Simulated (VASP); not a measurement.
# TiOs (Pm-3m) in VASP: relaxation of cell and atoms with r2SCAN

Aim: the relaxation of cell and atoms of TiOs with r2SCAN.

Program: VASP 6.6.1. These are calculated values, not measurements. Logs are shortened: lines on timing, memory, paths and dates and some standing lists are left out, and cuts for length are marked.

**1. The cell of the first run**

It takes space group Pm-3m (No. 221, cubic). The conventional cell has a = 3.017 Å, b = 3.017 Å, c = 3.017 Å, α = 90.00°, β = 90.00°, γ = 90.00°. Ti (site symmetry m-3m) is surrounded by 8 Os at 2.61 Å. Around Os (site symmetry m-3m) lie 8 Ti at 2.61 Å.

**2. Relaxation of cell and atoms, r2SCAN**

POSCAR

```
TiOs
1.0
    3.0171252148      0.0000000000      0.0000000000
    0.0000000000      3.0171252148      0.0000000000
    0.0000000000      0.0000000000      3.0171252148
Ti Os
1 1
Direct
    0.5000000000      0.5000000000      0.5000000000
    0.0000000000      0.0000000000      0.0000000000
```

INCAR.step1

```
PREC = Accurate
ENCUT = 600
ISMEAR = -1
SIGMA = 0.05
LREAL = False
LASPH = True
NELM = 100
GGA = PE
ALGO = Normal
EDIFF = 1E-4
LWAVE = True
LCHARG = False
```

INCAR.step2

```
PREC = Accurate
ENCUT = 600
EDIFF = 1E-6
ISMEAR = -1
SIGMA = 0.05
LREAL = False
LASPH = True
NELM = 100
ALGO = Normal
ISIF = 3
LWAVE = False
LCHARG = False
METAGGA = R2SCAN
LMIXTAU = True
IBRION = 2
NSW = 100
EDIFFG = -0.005
ISTART = 1
```

KPOINTS

```
Automatic mesh
0
Gamma
  11 11 11
```

Potentials or basis: VASP PAW PBE potentials, release 64 (Ti_sv, Os).

On the command line:

```sh
> cat potpaw_PBE.64/Ti_sv/POTCAR potpaw_PBE.64/Os/POTCAR > POTCAR
> cp INCAR.step1 INCAR
> mpirun -np 1 vasp_std > vasp.out
> cp INCAR.step2 INCAR
> mpirun -np 1 vasp_std > vasp.out
```

OUTCAR:

```text
PREC = Accurate
   ENCUT = 600
   EDIFF = 1E-6
   ISMEAR = -1
   LREAL = False
   LASPH = True
   NELM = 100
   ISIF = 3
   METAGGA = R2SCAN
   IBRION = 2
   NSW = 100
   EDIFFG = -0.005
   ISTART = 1

 ion  position               nearest neighbor table
   1  0.500  0.500  0.500-   2 2.61   2 2.61   2 2.61   2 2.61   2 2.61   2 2.61   2 2.61   2 2.61

   2  0.000  0.000  0.000-   1 2.61   1 2.61   1 2.61   1 2.61   1 2.61   1 2.61   1 2.61   1 2.61

  LATTYP: Found a simple cubic cell.
 ALAT       =     3.0171252148

  Lattice vectors:

 A1 = (   3.0171252148,   0.0000000000,   0.0000000000)
 A2 = (   0.0000000000,   3.0171252148,   0.0000000000)
 A3 = (   0.0000000000,   0.0000000000,   3.0171252148)

Analysis of symmetry for initial positions (statically):
=====================================================================
 Subroutine PRICEL returns:
 Original cell was already a primitive cell.

 Routine SETGRP: Setting up the symmetry group for a
 simple cubic supercell.

 Subroutine GETGRP returns: Found 48 space group operations
 (whereof 48 operations were pure point group operations)
 out of a pool of 48 trial point group operations.

The static configuration has the point symmetry O_h .

Analysis of symmetry for dynamics (positions and initial velocities):
=====================================================================
 Subroutine PRICEL returns:
 Original cell was already a primitive cell.

 Routine SETGRP: Setting up the symmetry group for a
 simple cubic supercell.

 Subroutine GETGRP returns: Found 48 space group operations
 (whereof 48 operations were pure point group operations)
 out of a pool of 48 trial point group operations.

The dynamic configuration has the point symmetry O_h .

 Subroutine INISYM returns: Found 48 space group operations
 (whereof 48 operations are pure point group operations),
 and found     1 'primitive' translations

----------------------------------------------------------------------------------------

                                     Primitive cell

  volume of cell :      27.4650

  direct lattice vectors                    reciprocal lattice vectors
     3.017125215  0.000000000  0.000000000     0.331441332  0.000000000  0.000000000
     0.000000000  3.017125215  0.000000000     0.000000000  0.331441332  0.000000000
     0.000000000  0.000000000  3.017125215     0.000000000  0.000000000  0.331441332

  length of vectors
     3.017125215  3.017125215  3.017125215     0.331441332  0.331441332  0.331441332

  position of ions in fractional coordinates (direct lattice)
     0.500000000  0.500000000  0.500000000
     0.000000000  0.000000000  0.000000000

  ion indices of the primitive-cell ions
   primitive index   ion index
                 1           1
                 2           2

----------------------------------------------------------------------------------------

 KPOINTS: Automatic mesh

Automatic generation of k-mesh.
 Grid dimensions read from file:
 generate k-points for:   11   11   11

 Generating k-lattice:

  Cartesian coordinates                     Fractional coordinates (reciprocal lattice)
     0.030131030  0.000000000  0.000000000     0.090909091  0.000000000  0.000000000
     0.000000000  0.030131030  0.000000000     0.000000000  0.090909091  0.000000000
     0.000000000  0.000000000  0.030131030     0.000000000  0.000000000  0.090909091

  Length of vectors
     0.030131030  0.030131030  0.030131030

  Shift w.r.t. Gamma in fractional coordinates (k-lattice)
     0.000000000  0.000000000  0.000000000

 Subroutine IBZKPT returns following result:
 ===========================================

 Found     56 irreducible k-points:

 Following reciprocal coordinates:
            Coordinates               Weight
  0.000000  0.000000  0.000000      1.000000
  0.090909  0.000000  0.000000      6.000000
  0.181818  0.000000  0.000000      6.000000
  0.272727  0.000000  0.000000      6.000000
  0.363636  0.000000  0.000000      6.000000
  0.454545  0.000000  0.000000      6.000000
[... 16 lines left out ...]
  0.181818  0.090909  0.090909     24.000000
  0.272727  0.090909  0.090909     24.000000
 [... further k-points ...]
   k-points           NKPTS =     56   k-points in BZ     NKDIM =     56   number of bands    NBANDS=     14
   number of dos      NEDOS =    301   number of ions     NIONS =      2
   total plane-waves  NPLWV =  13824
   dimension x,y,z NGX =    24 NGY =   24 NGZ =   24
   dimension x,y,z NGXF=    48 NGYF=   48 NGZF=   48
   ions per type =               1   1
   NGX,Y,Z   is equivalent  to a cutoff of  13.22, 13.22, 13.22 a.u.
   NGXF,Y,Z  is equivalent  to a cutoff of  26.45, 26.45, 26.45 a.u.
 SYSTEM =  unknown system
   PREC   = accura    normal or accurate (medium, high low for compatibility)
   ISTART =      1    job   : 0-new  1-cont  2-samecut
   ICHARG =      0    charge: 1-file 2-atom 10-const
   ISPIN  =      1    spin polarized calculation?
   LNONCOLLINEAR =      F non collinear calculations
   LSORBIT =      F    spin-orbit coupling
   LASPH  =      T    aspherical Exc in radial PAW
   ENCUT  =  600.0 eV  44.10 Ry    6.64 a.u.   6.03  6.03  6.03*2*pi/ulx,y,z
   NELM   =    100;   NELMIN=  2; NELMDL=  0     # of ELM steps
   EDIFF  = 0.1E-05   stopping-criterion for ELM
   LREAL  =      F    real-space projection
   EDIFFG = -.5E-02   stopping-criterion for IOM
   NSW    =    100    number of steps for IOM
   IBRION =      2    ionic relax: 0-MD 1-quasi-New 2-CG
   NFREE  =      1    steps in history (QN), initial steepest desc. (CG)
   ISIF   =      3    stress and relaxation
   ISYM   =      2    0-nonsym 1-usesym 2-fastsym
   POTIM  = 0.5000    time-step for ionic-motion
   TEBEG  =    0.0;   TEEND  =   0.0 temperature during run
   PSTRESS=    0.0 pullay stress
   NELECT =      20.0000    total number of electrons
   NUPDOWN=      -1.0000    fix difference up-down
   EMIN   =  10.00;   EMAX   =-10.00  energy-range for DOS
   EFERMI =   0.00;   METHOD = LEGACY
   ISMEAR =    -1;   SIGMA  =   0.05  broadening in eV -4-tet -1-fermi 0-gaus
   EFERMI_NEDOS =   21; number of points for ismear=-14 and -15
   IALGO  =     38    algorithm
   IMIX   =      4    mixing-type and parameters
     AMIX     =   0.40;   BMIX     =  1.00
     AMIX_MAG =   1.60;   BMIX_MAG =  1.00
  volume/ion in A,a.u.               =      13.73        92.67
  Fermi-wavevector in a.u.,A,eV,Ry     =   1.472849  2.783281 29.514895  2.169284
  Thomas-Fermi vector in A             =   2.587814
   LORBIT       =      0    0 simple, 1 ext, 2 COOP (PROOUT), +10 PAW based schemes
   METAGGA = R2SCAN    functional components
   LHFCALC =     F    Hartree Fock is set to
   AEXX    =    0.0000 exact exchange contribution
   IVDW    =     0    specifies the selected vdW correction
   LEPSILON=     F    determine dielectric tensor
   LRPA    =     F    only Hartree local field effects (RPA)
 conjugate gradient relaxation of ions
 non-spin polarized calculation
  energy-cutoff  :      600.00
  volume of cell :       27.47
 maximum number of plane-waves:       937
   NGX = 13   NGY = 13   NGZ = 13

--------------------------------------- Ionic step        1  -------------------------------------------

 number of electron      19.9999999 magnetization

 Free energy of the ion-electron system (eV)
  ---------------------------------------------------
  ext. energy  EPLUGINS =         0.00000000
  ---------------------------------------------------
  free energy    TOTEN  =       -67.50815239 eV

  energy without entropy =      -67.50448244  energy(sigma->0) =      -67.50631742

 E-fermi :  10.2256     XC(G=0): -14.6230

 val. band max:       10.2125250970   @ k =   0.4545   0.4545   0.0909
 cond. band min:      10.2993606726   @ k =   0.3636   0.0909   0.0000
 fundamental gap:      0.0868355755
 Fermi energy:        10.2255622874

 k-point     1 :       0.0000    0.0000    0.0000
  band No.  band energies     occupation
      1     -49.0718      2.00000
      2     -24.1626      2.00000
      3     -24.1626      2.00000
      4     -24.1626      2.00000
      5       0.8747      2.00000
      6       4.2213      2.00000
      7       4.2213      2.00000
      8       8.6374      2.00000
      9       8.6374      2.00000
     10       8.6374      2.00000
     11      12.4157      0.00000
     12      12.4157      0.00000
     13      14.3165      0.00000
     14      14.3165      0.00000
[... 492 lines left out ...]
  FREE ENERGIE OF THE ION-ELECTRON SYSTEM (eV)
  ---------------------------------------------------
  free  energy   TOTEN  =       -67.6180052844 eV

  energy  without entropy=      -67.6142986469  energy(sigma->0) =      -67.61615197

[... ionic steps 4 to 14 ...]

--------------------------------------- Ionic step       15  -------------------------------------------

 number of electron      20.0000005 magnetization

------------------------ aborting loop because EDIFF is reached ----------------------------------------

  FORCE on cell =-STRESS in cart. coord.  units (eV):
  Direction    XX          YY          ZZ          XY          YZ          ZX
  --------------------------------------------------------------------------------------
  -------------------------------------------------------------------------------------
  Total        0.0298370      0.0298370      0.0298370      0.0000000      0.0000000     -0.0000000
  in kB        1.6305887      1.6305887      1.6305887      0.0000000      0.0000000     -0.0000000
  external PRESSURE =       1.6305887 kB  Pullay stress =       0.0000000 kB
[... 57 lines left out ...]
  energy  without entropy=      -67.6147083350  energy(sigma->0) =      -67.61656852

--------------------------------------- Ionic step       17  -------------------------------------------

 number of electron      20.0000005 magnetization

 Free energy of the ion-electron system (eV)
  ---------------------------------------------------
  ext. energy  EPLUGINS =         0.00000000
  ---------------------------------------------------
  free energy    TOTEN  =       -67.61842794 eV

  energy without entropy =      -67.61470900  energy(sigma->0) =      -67.61656847

 E-fermi :   9.3304     XC(G=0): -14.2167

 val. band max:        9.2411664628   @ k =   0.4545   0.4545   0.0909
 cond. band min:       9.3710544392   @ k =   0.4545   0.0909   0.0909
 fundamental gap:      0.1298879764
 Fermi energy:         9.3303595063

 k-point     1 :       0.0000    0.0000    0.0000
  band No.  band energies     occupation
      1     -50.1229      2.00000
      2     -25.2155      2.00000
      3     -25.2155      2.00000
      4     -25.2155      2.00000
      5       0.3196      2.00000
      6       3.8722      2.00000
      7       3.8722      2.00000
      8       7.8605      2.00000
      9       7.8605      2.00000
     10       7.8605      2.00000
     11      11.3817      0.00000
     12      11.3817      0.00000
     13      13.0616      0.00000
     14      13.0616      0.00000
[... 420 lines left out ...]
  FREE ENERGIE OF THE ION-ELECTRON SYSTEM (eV)
  ---------------------------------------------------
  free  energy   TOTEN  =       -67.6184279374 eV

  energy  without entropy=      -67.6147090008  energy(sigma->0) =      -67.61656847

 reached required accuracy - stopping structural energy minimisation
```

Wall time 6.7 min (1 thread of AMD EPYC 9R45 (Zen 5), shared host); peak memory 0.14 GiB.

Results:

```
Free energy                            : -67.6184 eV
Relaxed volume                         : 14.67 Å³/atom
Relaxed cell                           : a = 3.084 Å, b = 3.084 Å, c = 3.084 Å, α = 90.00°, β = 90.00°, γ = 90.00°
Space group after relaxing (to 0.05 Å) : Pm-3m (No. 221)
Energy gained by relaxing              : 55.1 meV/atom
Ionic steps                            : 17
Pressure after relaxing                : 0.0 GPa
Band gap on the k mesh                 : none (metal or under the smearing width)
```

The path:
| step | energy change (eV) | largest force (eV/Å) | pressure (GPa) | volume (Å³) |
| --- | --- | --- | --- | --- |
| 1 | 0.0000 | 0.0000 | 20.03 | 27.47 |
| 2 | 0.5252 | 0.0000 | -31.36 | 34.87 |
| 3 | -0.1099 | 0.0000 | -1.09 | 29.46 |
| 4 | -0.1103 | 0.0000 | -0.12 | 29.34 |
| 5 | -0.1103 | 0.0000 | 0.25 | 29.31 |
| 6 | -0.1103 | 0.0000 | 0.26 | 29.31 |
| 7 | -0.1103 | 0.0000 | 0.27 | 29.31 |
| 8 | -0.1103 | 0.0000 | 0.23 | 29.31 |
| 9 | -0.1103 | 0.0000 | 0.23 | 29.31 |
| 10 | -0.1103 | 0.0000 | 0.23 | 29.31 |
| 11 | -0.1103 | 0.0000 | 0.23 | 29.31 |
| 12 | -0.1103 | 0.0000 | 0.23 | 29.31 |
| 13 | -0.1103 | 0.0000 | 0.23 | 29.31 |
| 14 | -0.1103 | 0.0000 | 0.22 | 29.31 |
| 15 | -0.1103 | 0.0000 | 0.16 | 29.32 |
| 16 | -0.1103 | 0.0000 | 0.10 | 29.33 |
| 17 | -0.1103 | 0.0000 | -0.02 | 29.34 |

Final structure:
```yaml
crystal:
  lattice:
    - [3.08430, 0.00000, 0.00000]
    - [0.00000, 3.08430, 0.00000]
    - [0.00000, 0.00000, 3.08430]
  atoms:
    - { symbol: Ti, position: [0.50000, 0.50000, 0.50000] }
    - { symbol: Os, position: [0.00000, 0.00000, 0.00000] }
```

Caveat: the PAW data sets were made with another functional, which shifts forces and pressure a little. Zero-point motion and thermal expansion aren't in these numbers.
